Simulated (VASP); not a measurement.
# ScIr (Pm-3m) in VASP: single point with PBEsol

Aim: the single point of ScIr with PBEsol.

Program: VASP 6.6.1. These are calculated values, not measurements. Logs are shortened: lines on timing, memory, paths and dates and some standing lists are left out, and cuts for length are marked.

### 1 The cell of the first run

Symmetry: Pm-3m, No. 221, cubic system. Conventional cell: a = 3.206 Å, b = 3.206 Å, c = 3.206 Å, α = 90.00°, β = 90.00°, γ = 90.00°. Sc (site symmetry m-3m) has 8 Ir at 2.78 Å and 6 Sc at 3.21 Å within 3.7 Å. Within 3.7 Å of Ir (site symmetry m-3m) lie 8 Sc at 2.78 Å and 6 Ir at 3.21 Å.

### 2 Single point, PBEsol

The input, INCAR:

```
  PREC = Accurate
  ENCUT = 500
  EDIFF = 1E-6
  ISMEAR = 1
  SIGMA = 0.1
  LREAL = False
  LASPH = True
  NELM = 120
  ALGO = Normal
  ISIF = 2
  LWAVE = False
  LCHARG = False
  GGA = PS
  NBANDS = 28
  GGA_COMPAT = False
```

The input, KPOINTS:

```
regular mesh
0
Gamma
  6 6 3
```

The input, POSCAR:

```
ScIr
1.0
    3.2060000000      0.0000000000      0.0000000000
    0.0000000000      3.2060000000      0.0000000000
    0.0000000000      0.0000000000      6.4120000000
Sc Ir
2 2
Direct
    0.5000000000      0.5000000000      0.2500000000
    0.5000000000      0.5000000000      0.7500000000
    0.0000000000      0.0000000000      0.0000000000
    0.0000000000      0.0000000000      0.5000000000
```

Potentials or basis: VASP PAW PBE potentials, release 64 (Sc_sv, Ir).

The run is started by

```console
> cat potpaw_PBE.64/Sc_sv/POTCAR potpaw_PBE.64/Ir/POTCAR > POTCAR
> mpirun -np 1 vasp_std > vasp.out
```

OUTCAR:

```text
PREC = Accurate
   ENCUT = 500
   EDIFF = 1E-6
   ISMEAR = 1
   LREAL = False
   LASPH = True
   NELM = 120
   ISIF = 2
   GGA = PS

 ion  position               nearest neighbor table
   1  0.500  0.500  0.250-   3 2.78   4 2.78   3 2.78   4 2.78   3 2.78   4 2.78   3 2.78   4 2.78
                             2 3.21   2 3.21
   2  0.500  0.500  0.750-   3 2.78   4 2.78   3 2.78   4 2.78   3 2.78   4 2.78   3 2.78   4 2.78
                             1 3.21   1 3.21
   3  0.000  0.000  0.000-   1 2.78   2 2.78   1 2.78   2 2.78   1 2.78   2 2.78   1 2.78   2 2.78
                             4 3.21   4 3.21
   4  0.000  0.000  0.500-   1 2.78   2 2.78   1 2.78   2 2.78   1 2.78   2 2.78   1 2.78   2 2.78
                             3 3.21   3 3.21

  LATTYP: Found a simple tetragonal cell.
 ALAT       =     3.2060000000
 C/A-ratio  =     2.0000000000

  Lattice vectors:

 A1 = (   3.2060000000,   0.0000000000,   0.0000000000)
 A2 = (   0.0000000000,   3.2060000000,   0.0000000000)
 A3 = (   0.0000000000,   0.0000000000,   6.4120000000)

Analysis of symmetry for initial positions (statically):
=====================================================================
 Subroutine PRICEL returns following result:

  LATTYP: Found a simple cubic cell.
 ALAT       =     3.2060000000

  Lattice vectors:

 A1 = (   3.2060000000,   0.0000000000,   0.0000000000)
 A2 = (   0.0000000000,   3.2060000000,   0.0000000000)
 A3 = (   0.0000000000,   0.0000000000,   3.2060000000)

   2 primitive cells build up your supercell.

 Routine SETGRP: Setting up the symmetry group for a
 simple tetragonal supercell.

 Subroutine GETGRP returns: Found 16 space group operations
 (whereof 16 operations were pure point group operations)
 out of a pool of 16 trial point group operations.

The static configuration has the point symmetry D_4h.

Analysis of symmetry for dynamics (positions and initial velocities):
=====================================================================
 Subroutine PRICEL returns following result:

  LATTYP: Found a simple cubic cell.
 ALAT       =     3.2060000000

  Lattice vectors:

 A1 = (   3.2060000000,   0.0000000000,   0.0000000000)
 A2 = (   0.0000000000,   3.2060000000,   0.0000000000)
 A3 = (   0.0000000000,   0.0000000000,   3.2060000000)

   2 primitive cells build up your supercell.

 Routine SETGRP: Setting up the symmetry group for a
 simple tetragonal supercell.

 Subroutine GETGRP returns: Found 16 space group operations
 (whereof 16 operations were pure point group operations)
 out of a pool of 16 trial point group operations.

The dynamic configuration has the point symmetry D_4h.

 Subroutine INISYM returns: Found 16 space group operations
 (whereof 16 operations are pure point group operations),
 and found     2 'primitive' translations

----------------------------------------------------------------------------------------

                                     Primitive cell

  volume of cell :      32.9527

  direct lattice vectors                    reciprocal lattice vectors
     3.206000000  0.000000000  0.000000000     0.311915159  0.000000000  0.000000000
     0.000000000  3.206000000  0.000000000     0.000000000  0.311915159  0.000000000
     0.000000000  0.000000000  3.206000000     0.000000000  0.000000000  0.311915159

  length of vectors
     3.206000000  3.206000000  3.206000000     0.311915159  0.311915159  0.311915159

  position of ions in fractional coordinates (direct lattice)
     0.500000000  0.500000000  0.500000000
     0.000000000  0.000000000  0.000000000

  ion indices of the primitive-cell ions
   primitive index   ion index
                 1           1
                 2           3

----------------------------------------------------------------------------------------

 KPOINTS: regular mesh

Automatic generation of k-mesh.
 Grid dimensions read from file:
 generate k-points for:    6    6    3

 Generating k-lattice:

  Cartesian coordinates                     Fractional coordinates (reciprocal lattice)
     0.051985860  0.000000000  0.000000000     0.166666667  0.000000000  0.000000000
     0.000000000  0.051985860  0.000000000     0.000000000  0.166666667  0.000000000
     0.000000000  0.000000000  0.051985860     0.000000000  0.000000000  0.333333333

  Length of vectors
     0.051985860  0.051985860  0.051985860

  Shift w.r.t. Gamma in fractional coordinates (k-lattice)
     0.000000000  0.000000000  0.000000000

 Subroutine IBZKPT returns following result:
 ===========================================

 Found     20 irreducible k-points:

 Following reciprocal coordinates:
            Coordinates               Weight
  0.000000  0.000000  0.000000      1.000000
  0.166667  0.000000  0.000000      4.000000
  0.333333  0.000000  0.000000      4.000000
  0.500000  0.000000  0.000000      2.000000
  0.166667  0.166667  0.000000      4.000000
  0.333333  0.166667  0.000000      8.000000
[... 12 lines left out ...]
  0.500000  0.333333  0.333333      8.000000
  0.500000  0.500000  0.333333      2.000000
   k-points           NKPTS =     20   k-points in BZ     NKDIM =     20   number of bands    NBANDS=     28
   number of dos      NEDOS =    301   number of ions     NIONS =      4
   total plane-waves  NPLWV =  27648
   dimension x,y,z NGX =    24 NGY =   24 NGZ =   48
   dimension x,y,z NGXF=    48 NGYF=   48 NGZF=   96
   ions per type =               2   2
   NGX,Y,Z   is equivalent  to a cutoff of  12.45, 12.45, 12.45 a.u.
   NGXF,Y,Z  is equivalent  to a cutoff of  24.89, 24.89, 24.89 a.u.
 SYSTEM =  unknown system
   PREC   = accura    normal or accurate (medium, high low for compatibility)
   ISTART =      0    job   : 0-new  1-cont  2-samecut
   ICHARG =      2    charge: 1-file 2-atom 10-const
   ISPIN  =      1    spin polarized calculation?
   LNONCOLLINEAR =      F non collinear calculations
   LSORBIT =      F    spin-orbit coupling
   LASPH  =      T    aspherical Exc in radial PAW
   ENCUT  =  500.0 eV  36.75 Ry    6.06 a.u.   5.85  5.85 11.69*2*pi/ulx,y,z
   NELM   =    120;   NELMIN=  2; NELMDL= -5     # of ELM steps
   EDIFF  = 0.1E-05   stopping-criterion for ELM
   LREAL  =      F    real-space projection
   EDIFFG = 0.1E-04   stopping-criterion for IOM
   NSW    =      0    number of steps for IOM
   IBRION =     -1    ionic relax: 0-MD 1-quasi-New 2-CG
   NFREE  =      0    steps in history (QN), initial steepest desc. (CG)
   ISIF   =      2    stress and relaxation
   ISYM   =      2    0-nonsym 1-usesym 2-fastsym
   POTIM  = 0.5000    time-step for ionic-motion
   TEBEG  =    0.0;   TEEND  =   0.0 temperature during run
   PSTRESS=    0.0 pullay stress
   NELECT =      40.0000    total number of electrons
   NUPDOWN=      -1.0000    fix difference up-down
   EMIN   =  10.00;   EMAX   =-10.00  energy-range for DOS
   EFERMI =   0.00;   METHOD = LEGACY
   ISMEAR =     1;   SIGMA  =   0.10  broadening in eV -4-tet -1-fermi 0-gaus
   EFERMI_NEDOS =   21; number of points for ismear=-14 and -15
   IALGO  =     38    algorithm
   IMIX   =      4    mixing-type and parameters
     AMIX     =   0.40;   BMIX     =  1.00
     AMIX_MAG =   1.60;   BMIX_MAG =  1.00
  volume/ion in A,a.u.               =      16.48       111.19
  Fermi-wavevector in a.u.,A,eV,Ry     =   1.386079  2.619309 26.139716  1.921215
  Thomas-Fermi vector in A             =   2.510429
   LORBIT       =      0    0 simple, 1 ext, 2 COOP (PROOUT), +10 PAW based schemes
   GGA     = PS    functional components
   LHFCALC =     F    Hartree Fock is set to
   AEXX    =    0.0000 exact exchange contribution
   IVDW    =     0    specifies the selected vdW correction
   LEPSILON=     F    determine dielectric tensor
   LRPA    =     F    only Hartree local field effects (RPA)
 non-spin polarized calculation
 Methfessel and Paxton  Order N= 1 SIGMA  =   0.10
  energy-cutoff  :      500.00
  volume of cell :       65.91
 maximum number of plane-waves:      1688
 NGX is ok and might be reduce to    24
   NGX = 11   NGY = 11   NGZ = 23

 number of electron      40.0000016 magnetization

 Free energy of the ion-electron system (eV)
  ---------------------------------------------------
  ext. energy  EPLUGINS =         0.00000000
  ---------------------------------------------------
  free energy    TOTEN  =       -36.62098916 eV

  energy without entropy =      -36.62531771  energy(sigma->0) =      -36.62243201

 E-fermi :   7.1540     XC(G=0): -12.4887

 val. band max:        7.0402739714   @ k =   0.5000   0.0000   0.3333
 cond. band min:       7.2092407832   @ k =   0.5000   0.3333   0.3333
 fundamental gap:      0.1689668118
 Fermi energy:         7.1539710648

 k-point     1 :       0.0000    0.0000    0.0000
  band No.  band energies     occupation
      1     -41.7173      2.00000
      2     -41.6856      2.00000
      3     -20.6604      2.00000
      4     -20.3453      2.00000
      5     -20.3453      2.00000
      6     -20.3453      2.00000
[... 20 lines left out ...]
     27      10.5480      0.00000
     28      11.5853      0.00000

 k-point     2 :       0.1667    0.0000    0.0000
  band No.  band energies     occupation
      1     -41.7094      2.00000
      2     -41.6797      2.00000
      3     -20.6428      2.00000
      4     -20.4257      2.00000
      5     -20.3985      2.00000
      6     -20.3423      2.00000
[... 20 lines left out ...]
     27      10.5696      0.00000
     28      10.5701      0.00000

 k-point     3 :       0.3333    0.0000    0.0000
  band No.  band energies     occupation
      1     -41.6935      2.00000
      2     -41.6679      2.00000
      3     -20.6078      2.00000
      4     -20.5833      2.00000
      5     -20.5270      2.00000
      6     -20.3362      2.00000
[... 492 lines left out ...]
      3     -20.6021      2.00000
      4     -20.5910      2.00000
      5     -20.5238      2.00000
      6     -20.5217      2.00000
[... 20 lines left out ...]
     27      11.3272      0.00000
     28      11.3814      0.00000

 k-point    20 :       0.5000    0.5000    0.3333
  band No.  band energies     occupation
      1     -41.6551      2.00000
      2     -41.6413      2.00000
      3     -20.5886      2.00000
      4     -20.5886      2.00000
      5     -20.5854      2.00000
      6     -20.5854      2.00000
[... 20 lines left out ...]
     27      11.6016      0.00000
     28      11.6474      0.00000

------------------------ aborting loop because EDIFF is reached ----------------------------------------

  FORCE on cell =-STRESS in cart. coord.  units (eV):
  Direction    XX          YY          ZZ          XY          YZ          ZX
  --------------------------------------------------------------------------------------
  -------------------------------------------------------------------------------------
  Total       -0.9116958     -0.9116958     -0.9115538      0.0000000      0.0000000      0.0000000
  in kB      -22.1635839    -22.1635839    -22.1601325      0.0000000      0.0000000      0.0000000
  external PRESSURE =     -22.1624334 kB  Pullay stress =       0.0000000 kB

 VOLUME and BASIS-vectors are now :
 -----------------------------------------------------------------------------
  energy-cutoff  :      500.00
  volume of cell :       65.91
      direct lattice vectors                 reciprocal lattice vectors
     3.206000000  0.000000000  0.000000000     0.311915159  0.000000000  0.000000000
     0.000000000  3.206000000  0.000000000     0.000000000  0.311915159  0.000000000
     0.000000000  0.000000000  6.412000000     0.000000000  0.000000000  0.155957580

 POSITION                                       TOTAL-FORCE (eV/Angst)
 -----------------------------------------------------------------------------------
      1.60300      1.60300      1.60300        -0.000000     -0.000000      0.000000
      1.60300      1.60300      4.80900         0.000000      0.000000      0.000000
      0.00000      0.00000      0.00000        -0.000000     -0.000000      0.000000
      0.00000      0.00000      3.20600        -0.000000     -0.000000     -0.000000
 -----------------------------------------------------------------------------------
    total drift:                                0.000000     -0.000000     -0.000000

  FREE ENERGIE OF THE ION-ELECTRON SYSTEM (eV)
  ---------------------------------------------------
  free  energy   TOTEN  =       -36.6209891565 eV

  energy  without entropy=      -36.6253177137  energy(sigma->0) =      -36.62243201
```

Wall time 14 s (1 thread of Intel Xeon 6975P-C (Granite Rapids), shared host); peak memory 0.18 GiB.

What came out:

| Item | Value |
| --- | --- |
| Free energy | -36.6210 eV |
| Pressure | -2.2 GPa |
| Band gap on the k mesh | zero (bands 20 and 21 overlap by 0.47 eV) |

Caveat: the PAW data sets were made with another functional, which shifts forces and pressure a little; spin-orbit coupling is left out, which moves the levels of the heavy elements.
